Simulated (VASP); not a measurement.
# Cr3Ni (Pm-3m) in VASP: settings compared

The runs below take Cr3Ni through single point, with PBEsol+D3(BJ), LDA.

All numbers are computed with VASP 6.6.1; they aren't measurements. Logs are shortened: lines on timing, memory, paths and dates and some standing lists are left out, and cuts for length are marked.

## (1) The cell of the first run

The structure is cubic, space group Pm-3m (No. 221). Conventional cell: a = 3.499 Å, b = 3.499 Å, c = 3.499 Å, α = 90.00°, β = 90.00°, γ = 90.00°. Within 3.3 Å of Cr (site symmetry 4/mmm) lie 8 Cr at 2.47 Å and 4 Ni at 2.47 Å. Within 3.3 Å of Ni (site symmetry m-3m) lie 12 Cr at 2.47 Å.

## (2) Single point, PBEsol+D3(BJ), collinear spin, ferromagnetic start

INCAR reads:

```
SYSTEM = Cr3Ni
  PREC = Accurate
  ENCUT = 520
  EDIFF = 1E-6
  ISMEAR = -1
  SIGMA = 0.1
  LREAL = .FALSE.
  LASPH = .TRUE.
  NELM = 150
  ALGO = Normal
  ISIF = 2
  LWAVE = .FALSE.
  LCHARG = .FALSE.
  ISPIN = 2
  MAGMOM = 2.1 2.1 2.1 1
  LORBIT = 11
  LMAXMIX = 4
  GGA = PS
  IVDW = 12
  NBANDS = 35
```

KPOINTS reads:

```
regular mesh
0
G
  7 7 7
  0 0 0
```

POSCAR reads:

```
Cr3Ni
1.0
    3.4985566251      0.0000000000      0.0000000000
    0.0000000000      3.4985566251      0.0000000000
    0.0000000000      0.0000000000      3.4985566251
Cr Ni
3 1
Direct
    0.0000000000      0.5000000000      0.5000000000
    0.5000000000      0.5000000000      0.0000000000
    0.5000000000      0.0000000000      0.5000000000
    0.0000000000      0.0000000000      0.0000000000
```

Potentials or basis: VASP PAW PBE potentials, release 64 (Cr_pv, Ni).

Launch:

```
> cat potpaw_PBE.64/Cr_pv/POTCAR potpaw_PBE.64/Ni/POTCAR > POTCAR
> mpirun -np 1 vasp_std > vasp.out
```

OUTCAR:

```text
SYSTEM = Cr3Ni
   PREC = Accurate
   ENCUT = 520
   EDIFF = 1E-6
   ISMEAR = -1
   LREAL = .FALSE.
   LASPH = .TRUE.
   NELM = 150
   ISIF = 2
   ISPIN = 2
   LORBIT = 11
   GGA = PS
   IVDW = 12
 IVDW          = 12

 ion  position               nearest neighbor table
   1  0.000  0.500  0.500-   2 2.47   3 2.47   4 2.47   2 2.47   4 2.47   3 2.47   4 2.47   4 2.47
                             2 2.47   3 2.47   2 2.47   3 2.47
   2  0.500  0.500  0.000-   1 2.47   3 2.47   4 2.47   1 2.47   3 2.47   3 2.47   4 2.47   3 2.47
                             1 2.47   4 2.47   1 2.47   4 2.47
   3  0.500  0.000  0.500-   1 2.47   2 2.47   4 2.47   2 2.47   4 2.47   1 2.47   2 2.47   2 2.47
                             1 2.47   4 2.47   4 2.47   1 2.47
   4  0.000  0.000  0.000-   1 2.47   2 2.47   3 2.47   1 2.47   3 2.47   1 2.47   2 2.47   1 2.47
                             2 2.47   3 2.47   3 2.47   2 2.47

  LATTYP: Found a simple cubic cell.
 ALAT       =     3.4985566251

  Lattice vectors:

 A1 = (   3.4985566251,   0.0000000000,   0.0000000000)
 A2 = (   0.0000000000,   3.4985566251,   0.0000000000)
 A3 = (   0.0000000000,   0.0000000000,   3.4985566251)

Analysis of symmetry for initial positions (statically):
=====================================================================
 Subroutine PRICEL returns:
 Original cell was already a primitive cell.

 Routine SETGRP: Setting up the symmetry group for a
 simple cubic supercell.

 Subroutine GETGRP returns: Found 48 space group operations
 (whereof 48 operations were pure point group operations)
 out of a pool of 48 trial point group operations.

The static configuration has the point symmetry O_h .

Analysis of symmetry for dynamics (positions and initial velocities):
=====================================================================
 Subroutine PRICEL returns:
 Original cell was already a primitive cell.

 Routine SETGRP: Setting up the symmetry group for a
 simple cubic supercell.

 Subroutine GETGRP returns: Found 48 space group operations
 (whereof 48 operations were pure point group operations)
 out of a pool of 48 trial point group operations.

The dynamic configuration has the point symmetry O_h .

Analysis of structural, dynamic, and magnetic symmetry:
=====================================================================
 Subroutine PRICEL returns:
 Original cell was already a primitive cell.

 Routine SETGRP: Setting up the symmetry group for a
 simple cubic supercell.

 Subroutine GETGRP returns: Found 48 space group operations
 (whereof 48 operations were pure point group operations)
 out of a pool of 48 trial point group operations.

The overall configuration has the point symmetry O_h .

 Subroutine INISYM returns: Found 48 space group operations
 (whereof 48 operations are pure point group operations),
 and found     1 'primitive' translations

----------------------------------------------------------------------------------------

                                     Primitive cell

  volume of cell :      42.8220

  direct lattice vectors                    reciprocal lattice vectors
     3.498556625  0.000000000  0.000000000     0.285832161  0.000000000  0.000000000
     0.000000000  3.498556625  0.000000000     0.000000000  0.285832161  0.000000000
     0.000000000  0.000000000  3.498556625     0.000000000  0.000000000  0.285832161

  length of vectors
     3.498556625  3.498556625  3.498556625     0.285832161  0.285832161  0.285832161

  position of ions in fractional coordinates (direct lattice)
     0.000000000  0.500000000  0.500000000
     0.500000000  0.500000000  0.000000000
     0.500000000  0.000000000  0.500000000
     0.000000000  0.000000000  0.000000000

  ion indices of the primitive-cell ions
   primitive index   ion index
                 1           1
                 2           2
                 3           3
                 4           4

----------------------------------------------------------------------------------------

 KPOINTS: regular mesh

Automatic generation of k-mesh.
 Grid dimensions read from file:
 generate k-points for:    7    7    7

 Generating k-lattice:

  Cartesian coordinates                     Fractional coordinates (reciprocal lattice)
     0.040833166  0.000000000  0.000000000     0.142857143  0.000000000  0.000000000
     0.000000000  0.040833166  0.000000000     0.000000000  0.142857143  0.000000000
     0.000000000  0.000000000  0.040833166     0.000000000  0.000000000  0.142857143

  Length of vectors
     0.040833166  0.040833166  0.040833166

  Shift w.r.t. Gamma in fractional coordinates (k-lattice)
     0.000000000  0.000000000  0.000000000

 Subroutine IBZKPT returns following result:
 ===========================================

 Found     20 irreducible k-points:

 Following reciprocal coordinates:
            Coordinates               Weight
  0.000000  0.000000  0.000000      1.000000
  0.142857  0.000000  0.000000      6.000000
  0.285714  0.000000  0.000000      6.000000
  0.428571  0.000000  0.000000      6.000000
  0.142857  0.142857  0.000000     12.000000
  0.285714  0.142857  0.000000     24.000000
[... 12 lines left out ...]
  0.428571  0.428571  0.285714     24.000000
  0.428571  0.428571  0.428571      8.000000
   k-points           NKPTS =     20   k-points in BZ     NKDIM =     20   number of bands    NBANDS=     35
   number of dos      NEDOS =    301   number of ions     NIONS =      4
   total plane-waves  NPLWV =  21952
   dimension x,y,z NGX =    28 NGY =   28 NGZ =   28
   dimension x,y,z NGXF=    56 NGYF=   56 NGZF=   56
   ions per type =               3   1
   NGX,Y,Z   is equivalent  to a cutoff of  13.31, 13.31, 13.31 a.u.
   NGXF,Y,Z  is equivalent  to a cutoff of  26.61, 26.61, 26.61 a.u.
 SYSTEM =  Cr3Ni
   PREC   = accura    normal or accurate (medium, high low for compatibility)
   ISTART =      0    job   : 0-new  1-cont  2-samecut
   ICHARG =      2    charge: 1-file 2-atom 10-const
   ISPIN  =      2    spin polarized calculation?
   LNONCOLLINEAR =      F non collinear calculations
   LSORBIT =      F    spin-orbit coupling
   LASPH  =      T    aspherical Exc in radial PAW
   ENCUT  =  520.0 eV  38.22 Ry    6.18 a.u.   6.50  6.50  6.50*2*pi/ulx,y,z
   NELM   =    150;   NELMIN=  2; NELMDL= -5     # of ELM steps
   EDIFF  = 0.1E-05   stopping-criterion for ELM
   LREAL  =      F    real-space projection
   EDIFFG = 0.1E-04   stopping-criterion for IOM
   NSW    =      0    number of steps for IOM
   IBRION =     -1    ionic relax: 0-MD 1-quasi-New 2-CG
   NFREE  =      0    steps in history (QN), initial steepest desc. (CG)
   ISIF   =      2    stress and relaxation
   ISYM   =      2    0-nonsym 1-usesym 2-fastsym
   POTIM  = 0.5000    time-step for ionic-motion
   TEBEG  =    0.0;   TEEND  =   0.0 temperature during run
   PSTRESS=    0.0 pullay stress
   NELECT =      46.0000    total number of electrons
   NUPDOWN=      -1.0000    fix difference up-down
   EMIN   =  10.00;   EMAX   =-10.00  energy-range for DOS
   EFERMI =   0.00;   METHOD = LEGACY
   ISMEAR =    -1;   SIGMA  =   0.10  broadening in eV -4-tet -1-fermi 0-gaus
   EFERMI_NEDOS =   21; number of points for ismear=-14 and -15
   IALGO  =     38    algorithm
   IMIX   =      4    mixing-type and parameters
     AMIX     =   0.40;   BMIX     =  1.00
     AMIX_MAG =   1.60;   BMIX_MAG =  1.00
  volume/ion in A,a.u.               =      10.71        72.24
  Fermi-wavevector in a.u.,A,eV,Ry     =   1.676635  3.168381 38.247406  2.811105
  Thomas-Fermi vector in A             =   2.761043
   LORBIT       =     11    0 simple, 1 ext, 2 COOP (PROOUT), +10 PAW based schemes
   GGA     = PS    functional components
   LHFCALC =     F    Hartree Fock is set to
   AEXX    =    0.0000 exact exchange contribution
   IVDW    =    12    specifies the selected vdW correction
   LEPSILON=     F    determine dielectric tensor
   LRPA    =     F    only Hartree local field effects (RPA)
 spin polarized calculation
  energy-cutoff  :      520.00
  volume of cell :       42.82
 maximum number of plane-waves:      1189
 NGX is ok and might be reduce to    28
   NGX = 13   NGY = 13   NGZ = 13

 number of electron      45.9999987 magnetization       0.0051739

 number of electron      45.9999988 magnetization      -0.0002726

 Free energy of the ion-electron system (eV)
  ---------------------------------------------------
  ext. energy  EPLUGINS =         0.00000000
  ---------------------------------------------------
  free energy    TOTEN  =       -36.35861592 eV

  energy without entropy =      -36.20245750  energy(sigma->0) =      -36.28053671

 E-fermi :  11.1566     XC(G=0): -14.1017

 val. band max:       11.1560314706   @ k =   0.4286   0.1429   0.1429
 cond. band min:      11.1603352111   @ k =   0.4286   0.1429   0.1429
 fundamental gap:      0.0043037405
 Fermi energy:        11.1566207274

 spin component 1

 k-point     1 :       0.0000    0.0000    0.0000
  band No.  band energies     occupation
      1     -31.8843      1.00000
      2     -31.8843      1.00000
      3     -31.8843      1.00000
      4     -31.4130      1.00000
      5     -31.4130      1.00000
      6     -31.4130      1.00000
[... 749 lines left out ...]
     34      18.6537      0.00000
     35      18.8078      0.00000
 Fermi energy:        11.1566207274

 spin component 2

 k-point     1 :       0.0000    0.0000    0.0000
  band No.  band energies     occupation
      1     -31.8844      1.00000
      2     -31.8844      1.00000
      3     -31.8844      1.00000
      4     -31.4132      1.00000
      5     -31.4132      1.00000
      6     -31.4132      1.00000
[... 749 lines left out ...]
     34      18.6536      0.00000
     35      18.6818      0.00000

------------------------ aborting loop because EDIFF is reached ----------------------------------------

 Edisp (eV)   -1.90636

 E8    (eV) :    -1.2684

  FORCE on cell =-STRESS in cart. coord.  units (eV):
  Direction    XX          YY          ZZ          XY          YZ          ZX
  --------------------------------------------------------------------------------------
  -------------------------------------------------------------------------------------
  Total      -0.12717    -0.12717    -0.12717     0.00000     0.00000    -0.00000
  in kB      -4.75818    -4.75818    -4.75818     0.00000     0.00000    -0.00000
  external pressure =       -4.76 kB  Pullay stress =        0.00 kB

 VOLUME and BASIS-vectors are now :
 -----------------------------------------------------------------------------
  energy-cutoff  :      520.00
  volume of cell :       42.82
      direct lattice vectors                 reciprocal lattice vectors
     3.498556625  0.000000000  0.000000000     0.285832161  0.000000000  0.000000000
     0.000000000  3.498556625  0.000000000     0.000000000  0.285832161  0.000000000
     0.000000000  0.000000000  3.498556625     0.000000000  0.000000000  0.285832161

 POSITION                                       TOTAL-FORCE (eV/Angst)
 -----------------------------------------------------------------------------------
      0.00000      1.74928      1.74928         0.000000      0.000000      0.000000
      1.74928      1.74928      0.00000         0.000000      0.000000      0.000000
      1.74928      0.00000      1.74928         0.000000      0.000000      0.000000
      0.00000      0.00000      0.00000         0.000000      0.000000      0.000000
 -----------------------------------------------------------------------------------
    total drift:                                0.000000      0.000000      0.000000

  FREE ENERGIE OF THE ION-ELECTRON SYSTEM (eV)
  ---------------------------------------------------
  free  energy   TOTEN  =       -38.2649791971 eV

  energy  without entropy=      -38.1088207691  energy(sigma->0) =      -38.18689998

 total charge

# of ion       s       p       d       tot
------------------------------------------
    1        0.441   6.403   4.286  11.129
    2        0.441   6.403   4.286  11.129
    3        0.441   6.403   4.286  11.129
    4        0.615   0.722   8.329   9.666
--------------------------------------------------
tot          1.937  19.931  21.186  43.055

 magnetization (x)

# of ion       s       p       d       tot
------------------------------------------
    1       -0.000  -0.000  -0.000  -0.000
    2       -0.000  -0.000  -0.000  -0.000
    3       -0.000  -0.000  -0.000  -0.000
    4        0.000   0.000  -0.000  -0.000
--------------------------------------------------
tot         -0.000  -0.000  -0.000  -0.000
```

Wall time 54 s (1 thread of Intel Xeon 6975P-C (Granite Rapids), shared host); peak memory 0.21 GiB.

Results:

```
Free energy                                           : -38.2650 eV
Pressure                                              : -0.5 GPa
Band gap on the k mesh                                : zero (filled and empty bands overlap)
Net moment                                            : 0.00 μB per cell
Valence electrons inside the program's atomic spheres : Cr 11.13; Ni 9.67
Dispersion energy per atom                            : -0.477 eV
```

Caveat: the moments typed at the start vanished in this run; the PAW data sets were made with another functional, which shifts forces and pressure a little.

## (3) Single point, LDA, collinear spin, ferromagnetic start

This run uses another cell than the first one, of 10.67 Å³/atom.

INCAR reads:

```
PREC = Accurate
ENCUT = 520
EDIFF = 1E-7
ISMEAR = -1
SIGMA = 0.1
LREAL = F
LASPH = T
NELM = 150
ALGO = Normal
ISIF = 2
LWAVE = F
LCHARG = F
ISPIN = 2
MAGMOM = 2.1 2.1 2.1 1
LORBIT = 11
LMAXMIX = 4
NBANDS = 35
```

KPOINTS reads:

```
Automatic mesh
0
Gamma
  7 7 7
```

POSCAR reads:

```
Cr3Ni
1.0
    3.4943519676      0.0000000000      0.0000000000
    0.0000000000      3.4943519676      0.0000000000
    0.0000000000      0.0000000000      3.4943519676
Cr Ni
3 1
Direct
    0.0000000000      0.5000000000      0.5000000000
    0.5000000000      0.5000000000      0.0000000000
    0.5000000000      0.0000000000      0.5000000000
    0.0000000000      0.0000000000      0.0000000000
```

Potentials or basis: VASP PAW LDA potentials, release 64 (Cr_pv, Ni).

Launch:

```
> cat potpaw_LDA.64/Cr_pv/POTCAR potpaw_LDA.64/Ni/POTCAR > POTCAR
> mpirun -np 1 vasp_std > vasp.out
```

OUTCAR:

```text
PREC = Accurate
   ENCUT = 520
   EDIFF = 1E-7
   ISMEAR = -1
   LREAL = F
   LASPH = T
   NELM = 150
   ISIF = 2
   ISPIN = 2
   LORBIT = 11

 ion  position               nearest neighbor table
   1  0.000  0.500  0.500-   2 2.47   3 2.47   4 2.47   2 2.47   4 2.47   3 2.47   4 2.47   4 2.47
                             2 2.47   3 2.47   2 2.47   3 2.47
   2  0.500  0.500  0.000-   1 2.47   3 2.47   4 2.47   1 2.47   3 2.47   3 2.47   4 2.47   3 2.47
                             1 2.47   4 2.47   1 2.47   4 2.47
   3  0.500  0.000  0.500-   1 2.47   2 2.47   4 2.47   2 2.47   4 2.47   1 2.47   2 2.47   2 2.47
                             1 2.47   4 2.47   4 2.47   1 2.47
   4  0.000  0.000  0.000-   1 2.47   2 2.47   3 2.47   1 2.47   3 2.47   1 2.47   2 2.47   1 2.47
                             2 2.47   3 2.47   3 2.47   2 2.47

  LATTYP: Found a simple cubic cell.
 ALAT       =     3.4943519676

  Lattice vectors:

 A1 = (   3.4943519676,   0.0000000000,   0.0000000000)
 A2 = (   0.0000000000,   3.4943519676,   0.0000000000)
 A3 = (   0.0000000000,   0.0000000000,   3.4943519676)

[... 1723 lines left out ...]
  FORCE on cell =-STRESS in cart. coord.  units (eV):
  Direction    XX          YY          ZZ          XY          YZ          ZX
  --------------------------------------------------------------------------------------
  -------------------------------------------------------------------------------------
  Total       -0.0010223     -0.0010223     -0.0010223      0.0000000      0.0000000     -0.0000000
  in kB       -0.0383885     -0.0383885     -0.0383885      0.0000000      0.0000000     -0.0000000
  external PRESSURE =      -0.0383885 kB  Pullay stress =       0.0000000 kB

 VOLUME and BASIS-vectors are now :
 -----------------------------------------------------------------------------
  energy-cutoff  :      520.00
  volume of cell :       42.67
      direct lattice vectors                 reciprocal lattice vectors
     3.494351968  0.000000000  0.000000000     0.286176095  0.000000000  0.000000000
     0.000000000  3.494351968  0.000000000     0.000000000  0.286176095  0.000000000
     0.000000000  0.000000000  3.494351968     0.000000000  0.000000000  0.286176095

 POSITION                                       TOTAL-FORCE (eV/Angst)
 -----------------------------------------------------------------------------------
      0.00000      1.74718      1.74718         0.000000      0.000000      0.000000
      1.74718      1.74718      0.00000         0.000000      0.000000      0.000000
      1.74718      0.00000      1.74718         0.000000      0.000000      0.000000
      0.00000      0.00000      0.00000         0.000000      0.000000      0.000000
 -----------------------------------------------------------------------------------
    total drift:                                0.000000      0.000000      0.000000

  FREE ENERGIE OF THE ION-ELECTRON SYSTEM (eV)
  ---------------------------------------------------
  free  energy   TOTEN  =       -38.0219971263 eV

  energy  without entropy=      -37.8668499559  energy(sigma->0) =      -37.94442354

 total charge

# of ion       s       p       d       tot
------------------------------------------
    1        0.437   6.396   4.309  11.142
    2        0.437   6.396   4.309  11.142
    3        0.437   6.396   4.309  11.142
    4        0.617   0.716   8.346   9.679
--------------------------------------------------
tot          1.928  19.902  21.274  43.105

 magnetization (x)

# of ion       s       p       d       tot
------------------------------------------
    1        0.000  -0.000  -0.000  -0.000
    2        0.000  -0.000  -0.000  -0.000
    3        0.000  -0.000  -0.000  -0.000
    4        0.000   0.000  -0.000  -0.000
--------------------------------------------------
tot          0.000  -0.000  -0.000  -0.000
```

Wall time 47 s (1 thread of Intel Xeon 6975P-C (Granite Rapids), shared host); peak memory 0.17 GiB.

Results:

| Item | Value |
| --- | --- |
| Free energy | -38.0220 eV |
| Pressure | 0.0 GPa |
| Band gap on the k mesh | zero (filled and empty bands overlap) |
| Net moment | 0.00 μB per cell |
| Valence electrons inside the program's atomic spheres | Cr 11.14; Ni 9.68 |

Caveat: the moments typed at the start vanished in this run.
